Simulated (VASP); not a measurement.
# Si: relaxation of cell and atoms with PBE

Si:

```
Si
1.0
     3.90340    0.00000    0.00000
    -1.95170    3.38045    0.00000
     0.00000    0.00000    4.11771
Si
3
Direct
  0.50000 0.50000 0.33333
  0.50000 0.00000 0.00000
  0.00000 0.50000 0.66667
```

- Program: VASP 6.6.1
- Task: relaxation of cell and atoms
- Functional: PBE
- Potentials or basis: VASP PAW PBE potentials, release 64 (Si)
- Cutoff: 600 eV
- k mesh: 12 × 12 × 12
- Occupations: gaussian, width 0.1 eV
- Spin: no spin polarisation
- Dipole correction: no
- Further INCAR settings: ALGO = Normal; EDIFF = 1e-06; IBRION = 2; EDIFFG = -0.01; NSW = 100; ISIF = 3

```
Pressure after relaxing : 0.0 GPa
Band gap on the k mesh  : zero (bands 6 and 7 overlap by 0.18 eV)
```

Final structure:
```cif
data_structure
_symmetry_space_group_name_H-M 'P 1'
_symmetry_Int_Tables_number 1
_cell_length_a 3.9034
_cell_length_b 3.9034
_cell_length_c 4.1177
_cell_angle_alpha 90.000
_cell_angle_beta 90.000
_cell_angle_gamma 120.000
_cell_volume 54.33
loop_
_atom_site_label
_atom_site_type_symbol
_atom_site_fract_x
_atom_site_fract_y
_atom_site_fract_z
_atom_site_occupancy
Si1 Si 0.50000 0.50000 0.33333 1
Si2 Si 0.50000 0.00000 0.00000 1
Si3 Si 0.00000 0.50000 0.66667 1
```

Levels at points of the mesh, in eV from the Fermi level:
```
           k point  band 2  band 3  band 4  band 5  band 6  band 7  band 8  band 9  band 10
(0.00, 0.00, 0.00)   -5.09   -5.09   -3.27   -0.69   -0.69    0.93    0.93    3.62     5.03
(0.50, 0.00, 0.00)   -9.14   -4.37   -3.14   -2.78   -1.88    0.02    0.56    4.32     4.96
(0.00, 0.00, 0.50)  -10.79   -1.64   -1.64   -0.41    0.20    1.62    2.36    2.36     2.60
(0.50, 0.00, 0.50)   -7.99   -7.82   -5.83   -2.15   -1.72    0.02    0.55    6.49     7.25
```

Run time: 38 s on 1 thread of Intel(R) Xeon(R) 6975P-C (Granite Rapids) (shared host), peak memory 0.21 GiB.

Caveat: the relaxation stopped at its first step, so nothing moved; semilocal functionals underestimate gaps, so a narrow gap can read as zero.
